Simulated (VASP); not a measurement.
# Sn2Pt (Fm-3m) in VASP: single point with r2SCAN

Aim: the single point of Sn2Pt with r2SCAN.

Everything below comes from runs of VASP 6.6.1. Logs are shortened: lines on timing, memory, paths and dates and some standing lists are left out, and cuts for length are marked.

### 1 The cell of the first run

Symmetry: Fm-3m, No. 225, cubic system. Conventional cell: a = 6.425 Å, b = 6.425 Å, c = 6.425 Å, α = 90.00°, β = 90.00°, γ = 90.00°. Sn (site symmetry -43m) has 4 Pt at 2.78 Å and 6 Sn at 3.21 Å within 3.7 Å. Within 3.7 Å of Pt (site symmetry m-3m) lie 8 Sn at 2.78 Å.

### 2 Single point, r2SCAN

Contents of POSCAR:

```
Sn2Pt
1.0
    0.0000000000      3.2125000000      3.2125000000
    3.2125000000      0.0000000000      3.2125000000
    3.2125000000      3.2125000000      0.0000000000
Sn Pt
2 1
Direct
    0.2500000000      0.2500000000      0.2500000000
    0.7500000000      0.7500000000      0.7500000000
    0.0000000000      0.0000000000      0.0000000000
```

Contents of INCAR.step1:

```
SYSTEM = Sn2Pt
ALGO     = Normal         ! electronic algorithm
EDIFF    = 1E-4           ! SCF threshold, eV
ENCUT    = 520            ! plane-wave cutoff, eV
GGA      = PE             ! functional
ISMEAR   = 0              ! smearing method
LASPH    = .TRUE.         ! aspherical terms in the spheres
LCHARG   = .FALSE.        ! write CHGCAR
LREAL    = .FALSE.        ! projectors in reciprocal space
LWAVE    = .TRUE.         ! write WAVECAR
NBANDS   = 26             ! bands
NELM     = 80             ! most SCF steps
PREC     = Accurate       ! precision mode
SIGMA    = 0.1            ! smearing width, eV
```

Contents of INCAR.step2:

```
SYSTEM = Sn2Pt
ALGO     = Normal         ! electronic algorithm
EDIFF    = 1E-6           ! SCF threshold, eV
ENCUT    = 520            ! plane-wave cutoff, eV
ISIF     = 2              ! what is computed and relaxed
ISMEAR   = 0              ! smearing method
ISTART   = 1            
LASPH    = .TRUE.         ! aspherical terms in the spheres
LCHARG   = .TRUE.         ! write CHGCAR
LELF     = .TRUE.         ! ELF
LMIXTAU  = .TRUE.       
LREAL    = .FALSE.        ! projectors in reciprocal space
LVHAR    = .TRUE.       
LWAVE    = .FALSE.        ! write WAVECAR
METAGGA  = R2SCAN         ! meta-GGA
NBANDS   = 26             ! bands
NELM     = 80             ! most SCF steps
PREC     = Accurate       ! precision mode
SIGMA    = 0.1            ! smearing width, eV
```

Contents of KPOINTS:

```
k-points
0
G
  6 6 6
  0 0 0
```

Potentials or basis: VASP PAW PBE potentials, release 64 (Sn_d, Pt).

On the command line:

```
cat potpaw_PBE.64/Sn_d/POTCAR potpaw_PBE.64/Pt/POTCAR > POTCAR
cp INCAR.step1 INCAR
mpirun -np 1 vasp_std > vasp.out
cp INCAR.step2 INCAR
mpirun -np 1 vasp_std > vasp.out
```

OUTCAR:

```text
SYSTEM = Sn2Pt
   EDIFF = 1E-6
   ENCUT = 520
   ISIF = 2
   ISMEAR = 0
   ISTART = 1
   LASPH = .TRUE.
   LREAL = .FALSE.
   METAGGA = R2SCAN
   NELM = 80
   PREC = Accurate

 ion  position               nearest neighbor table
   1  0.250  0.250  0.250-   3 2.78   3 2.78   3 2.78   3 2.78   2 3.21   2 3.21   2 3.21   2 3.21
                             2 3.21   2 3.21
   2  0.750  0.750  0.750-   3 2.78   3 2.78   3 2.78   3 2.78   1 3.21   1 3.21   1 3.21   1 3.21
                             1 3.21   1 3.21
   3  0.000  0.000  0.000-   2 2.78   2 2.78   2 2.78   1 2.78   1 2.78   1 2.78   2 2.78   1 2.78

  LATTYP: Found a face centered cubic cell.
 ALAT       =     6.4250000000

  Lattice vectors:

 A1 = (   0.0000000000,   3.2125000000,   3.2125000000)
 A2 = (   3.2125000000,   0.0000000000,   3.2125000000)
 A3 = (   3.2125000000,   3.2125000000,   0.0000000000)

Analysis of symmetry for initial positions (statically):
=====================================================================
 Subroutine PRICEL returns:
 Original cell was already a primitive cell.

 Routine SETGRP: Setting up the symmetry group for a
 face centered cubic supercell.

 Subroutine GETGRP returns: Found 48 space group operations
 (whereof 48 operations were pure point group operations)
 out of a pool of 48 trial point group operations.

The static configuration has the point symmetry O_h .

Analysis of symmetry for dynamics (positions and initial velocities):
=====================================================================
 Subroutine PRICEL returns:
 Original cell was already a primitive cell.

 Routine SETGRP: Setting up the symmetry group for a
 face centered cubic supercell.

 Subroutine GETGRP returns: Found 48 space group operations
 (whereof 48 operations were pure point group operations)
 out of a pool of 48 trial point group operations.

The dynamic configuration has the point symmetry O_h .

 Subroutine INISYM returns: Found 48 space group operations
 (whereof 48 operations are pure point group operations),
 and found     1 'primitive' translations

----------------------------------------------------------------------------------------

                                     Primitive cell

  volume of cell :      66.3070

  direct lattice vectors                    reciprocal lattice vectors
     0.000000000  3.212500000  3.212500000    -0.155642023  0.155642023  0.155642023
     3.212500000  0.000000000  3.212500000     0.155642023 -0.155642023  0.155642023
     3.212500000  3.212500000  0.000000000     0.155642023  0.155642023 -0.155642023

  length of vectors
     4.543161069  4.543161069  4.543161069     0.269579892  0.269579892  0.269579892

  position of ions in fractional coordinates (direct lattice)
     0.250000000  0.250000000  0.250000000
     0.750000000  0.750000000  0.750000000
     0.000000000  0.000000000  0.000000000

  ion indices of the primitive-cell ions
   primitive index   ion index
                 1           1
                 2           2
                 3           3

----------------------------------------------------------------------------------------

 KPOINTS: k-points

Automatic generation of k-mesh.
 Grid dimensions read from file:
 generate k-points for:    6    6    6

 Generating k-lattice:

  Cartesian coordinates                     Fractional coordinates (reciprocal lattice)
    -0.025940337  0.025940337  0.025940337     0.166666667  0.000000000  0.000000000
     0.025940337 -0.025940337  0.025940337     0.000000000  0.166666667  0.000000000
     0.025940337  0.025940337 -0.025940337     0.000000000  0.000000000  0.166666667

  Length of vectors
     0.044929982  0.044929982  0.044929982

  Shift w.r.t. Gamma in fractional coordinates (k-lattice)
     0.000000000  0.000000000  0.000000000

 Subroutine IBZKPT returns following result:
 ===========================================

 Found     16 irreducible k-points:

 Following reciprocal coordinates:
            Coordinates               Weight
  0.000000  0.000000  0.000000      1.000000
  0.166667  0.000000  0.000000      8.000000
  0.333333  0.000000  0.000000      8.000000
  0.500000  0.000000  0.000000      4.000000
  0.166667  0.166667  0.000000      6.000000
  0.333333  0.166667  0.000000     24.000000
[... 8 lines left out ...]
 -0.333333  0.333333  0.166667     24.000000
 -0.333333  0.500000  0.166667     12.000000
   k-points           NKPTS =     16   k-points in BZ     NKDIM =     16   number of bands    NBANDS=     26
   number of dos      NEDOS =    301   number of ions     NIONS =      3
   total plane-waves  NPLWV =  46656
   dimension x,y,z NGX =    36 NGY =   36 NGZ =   36
   dimension x,y,z NGXF=    72 NGYF=   72 NGZF=   72
   ions per type =               2   1
   NGX,Y,Z   is equivalent  to a cutoff of  13.17, 13.17, 13.17 a.u.
   NGXF,Y,Z  is equivalent  to a cutoff of  26.35, 26.35, 26.35 a.u.
 SYSTEM =  Sn2Pt
   PREC   = accura    normal or accurate (medium, high low for compatibility)
   ISTART =      1    job   : 0-new  1-cont  2-samecut
   ICHARG =      0    charge: 1-file 2-atom 10-const
   ISPIN  =      1    spin polarized calculation?
   LNONCOLLINEAR =      F non collinear calculations
   LSORBIT =      F    spin-orbit coupling
   LASPH  =      T    aspherical Exc in radial PAW
   ENCUT  =  520.0 eV  38.22 Ry    6.18 a.u.   8.45  8.45  8.45*2*pi/ulx,y,z
   NELM   =     80;   NELMIN=  2; NELMDL=  0     # of ELM steps
   EDIFF  = 0.1E-05   stopping-criterion for ELM
   LREAL  =      F    real-space projection
[... 7 lines left out ...]
   TEBEG  =    0.0;   TEEND  =   0.0 temperature during run
   PSTRESS=    0.0 pullay stress
   NELECT =      38.0000    total number of electrons
   NUPDOWN=      -1.0000    fix difference up-down
   EMIN   =  10.00;   EMAX   =-10.00  energy-range for DOS
   EFERMI =   0.00;   METHOD = LEGACY
   ISMEAR =     0;   SIGMA  =   0.10  broadening in eV -4-tet -1-fermi 0-gaus
   EFERMI_NEDOS =   21; number of points for ismear=-14 and -15
   IALGO  =     38    algorithm
   IMIX   =      4    mixing-type and parameters
     AMIX     =   0.40;   BMIX     =  1.00
     AMIX_MAG =   1.60;   BMIX_MAG =  1.00
  volume/ion in A,a.u.               =      22.10       149.15
  Fermi-wavevector in a.u.,A,eV,Ry     =   1.359825  2.569696 25.158845  1.849123
  Thomas-Fermi vector in A             =   2.486539
   LORBIT       =      0    0 simple, 1 ext, 2 COOP (PROOUT), +10 PAW based schemes
   METAGGA = R2SCAN    functional components
   LHFCALC =     F    Hartree Fock is set to
   AEXX    =    0.0000 exact exchange contribution
   IVDW    =     0    specifies the selected vdW correction
   LEPSILON=     F    determine dielectric tensor
   LRPA    =     F    only Hartree local field effects (RPA)
 non-spin polarized calculation
 Gauss-broadening in eV      SIGMA  =   0.10
  energy-cutoff  :      520.00
  volume of cell :       66.31
 maximum number of plane-waves:      1820
 NGX is ok and might be reduce to    36
   NGX = 17   NGY = 17   NGZ = 17

 number of electron      38.0000013 magnetization

 Free energy of the ion-electron system (eV)
  ---------------------------------------------------
  ext. energy  EPLUGINS =         0.00000000
  ---------------------------------------------------
  free energy    TOTEN  =      -102.25125869 eV

  energy without entropy =     -102.23712365  energy(sigma->0) =     -102.24419117

 E-fermi :   9.5662     XC(G=0): -12.0878

 val. band max:        9.5508588471   @ k =   0.1667   0.1667   0.0000
 cond. band min:       9.5949576520   @ k =   0.5000   0.3333   0.0000
 fundamental gap:      0.0440988050
 Fermi energy:         9.5662489654

 k-point     1 :       0.0000    0.0000    0.0000
  band No.  band energies     occupation
      1     -13.1513      2.00000
      2     -13.1513      2.00000
      3     -13.0441      2.00000
      4     -13.0441      2.00000
      5     -13.0441      2.00000
      6     -12.8885      2.00000
[... 18 lines left out ...]
     25      13.8452      0.00000
     26      13.8452      0.00000

 k-point     2 :       0.1667    0.0000    0.0000
  band No.  band energies     occupation
      1     -13.1256      2.00000
      2     -13.1256      2.00000
      3     -13.0393      2.00000
      4     -13.0331      2.00000
      5     -13.0331      2.00000
      6     -12.8982      2.00000
[... 18 lines left out ...]
     25      14.6432      0.00000
     26      14.6432      0.00000

 k-point     3 :       0.3333    0.0000    0.0000
  band No.  band energies     occupation
      1     -13.0555      2.00000
      2     -13.0555      2.00000
      3     -13.0175      2.00000
      4     -13.0035      2.00000
      5     -13.0035      2.00000
      6     -12.9253      2.00000
[... 18 lines left out ...]
     25      16.5189      0.00000
     26      16.5189      0.00000

 k-point     4 :       0.5000    0.0000    0.0000
  band No.  band energies     occupation
      1     -12.9857      2.00000
      2     -12.9671      2.00000
      3     -12.9671      2.00000
      4     -12.9659      2.00000
      5     -12.9659      2.00000
      6     -12.9604      2.00000
[... 18 lines left out ...]
     25      17.9363      0.00000
     26      18.0686      0.00000
[... 264 lines left out ...]
      1     -13.0978      2.00000
      2     -13.0430      2.00000
      3     -12.9834      2.00000
      4     -12.9774      2.00000
      5     -12.9663      2.00000
      6     -12.9627      2.00000
[... 18 lines left out ...]
     25      17.3213      0.00000
     26      18.6282      0.00000

 k-point    15 :      -0.3333    0.3333    0.1667
  band No.  band energies     occupation
      1     -13.0484      2.00000
      2     -13.0483      2.00000
      3     -13.0201      2.00000
      4     -13.0012      2.00000
      5     -12.9623      2.00000
      6     -12.9594      2.00000
[... 18 lines left out ...]
     25      16.4672      0.00000
     26      19.6204      0.00000

 k-point    16 :      -0.3333    0.5000    0.1667
  band No.  band energies     occupation
      1     -13.0924      2.00000
      2     -13.0489      2.00000
      3     -13.0397      2.00000
      4     -12.9856      2.00000
      5     -12.9613      2.00000
      6     -12.9578      2.00000
[... 18 lines left out ...]
     25      18.3456      0.00000
     26      19.7419      0.00000

------------------------ aborting loop because EDIFF is reached ----------------------------------------

  FORCE on cell =-STRESS in cart. coord.  units (eV):
  Direction    XX          YY          ZZ          XY          YZ          ZX
  --------------------------------------------------------------------------------------
  -------------------------------------------------------------------------------------
  Total        1.0009561      1.0009561      1.0009561      0.0000000     -0.0000000      0.0000000
  in kB       24.1861214     24.1861214     24.1861214      0.0000000     -0.0000000      0.0000000
  external PRESSURE =      24.1861214 kB  Pullay stress =       0.0000000 kB

 VOLUME and BASIS-vectors are now :
 -----------------------------------------------------------------------------
  energy-cutoff  :      520.00
  volume of cell :       66.31
      direct lattice vectors                 reciprocal lattice vectors
     0.000000000  3.212500000  3.212500000    -0.155642023  0.155642023  0.155642023
     3.212500000  0.000000000  3.212500000     0.155642023 -0.155642023  0.155642023
     3.212500000  3.212500000  0.000000000     0.155642023  0.155642023 -0.155642023

 POSITION                                       TOTAL-FORCE (eV/Angst)
 -----------------------------------------------------------------------------------
      1.60625      1.60625      1.60625        -0.000000     -0.000000     -0.000000
      4.81875      4.81875      4.81875         0.000000      0.000000      0.000000
      0.00000      0.00000      0.00000        -0.000000     -0.000000      0.000000
 -----------------------------------------------------------------------------------
    total drift:                                0.000000      0.000000      0.000000

  FREE ENERGIE OF THE ION-ELECTRON SYSTEM (eV)
  ---------------------------------------------------
  free  energy   TOTEN  =      -102.2512586851 eV

  energy  without entropy=     -102.2371236519  energy(sigma->0) =     -102.24419117
```

Run time: 2.9 min. Hardware: 1 thread of Intel Xeon 8259CL, shared host; peak memory 0.22 GiB.

Results:

```yaml
Free_energy: -102.2513 eV
Pressure: 2.4 GPa
Band_gap_on_the_k_mesh: zero (bands 19 and 20 overlap by 3.28 eV)
```

Caveat: the PAW data sets were made with another functional, which shifts forces and pressure a little; spin-orbit coupling is left out, which moves the levels of the heavy elements.
